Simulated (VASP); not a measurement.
A run of VASP 6.6.1 is set up as follows.

File INCAR:

```
SYSTEM = HfB
PREC     = Accurate       ! precision mode
ENCUT    = 520            ! plane-wave cutoff, eV
EDIFF    = 1E-7           ! SCF threshold, eV
ISMEAR   = -1             ! smearing method
SIGMA    = 0.05           ! smearing width, eV
LREAL    = .FALSE.        ! projectors in reciprocal space
LASPH    = .TRUE.         ! aspherical terms in the spheres
NELM     = 100            ! most SCF steps
ALGO     = Normal         ! electronic algorithm
ISIF     = 2              ! what is computed and relaxed
LWAVE    = .FALSE.        ! write WAVECAR
LCHARG   = .FALSE.        ! write CHGCAR
GGA      = PE             ! functional
NBANDS   = 14             ! bands
```

Contents of KPOINTS:

```
Automatic mesh
0
G
  10 10 10
  0 0 0
```

Contents of POSCAR:

```
HfB
1.0
    0.0000000000      2.3100000000      2.3100000000
    2.3100000000      0.0000000000      2.3100000000
    2.3100000000      2.3100000000      0.0000000000
Hf B
1 1
Direct
    0.5000000000      0.5000000000      0.5000000000
    0.0000000000      0.0000000000      0.0000000000
```

Potentials or basis: VASP PAW PBE potentials, release 64 (Hf_pv, B).

Launch:

```bash
$ cat potpaw_PBE.64/Hf_pv/POTCAR potpaw_PBE.64/B/POTCAR > POTCAR
$ mpirun -np 1 vasp_std > vasp.out
```

(1) Estimate the pressure.

(2) What does it give for the band gap on the k mesh?

Results:

(1) 30.5 GPa.

(2) none (metal or under the smearing width).

Caveat: the pressure on the cell as given is tens of GPa.

The PBE single point behind this (2 atoms in its input) took 6.1 s on one MPI rank of AMD EPYC 9R45 (Zen 5). The host was shared with other jobs, which can slow a run.
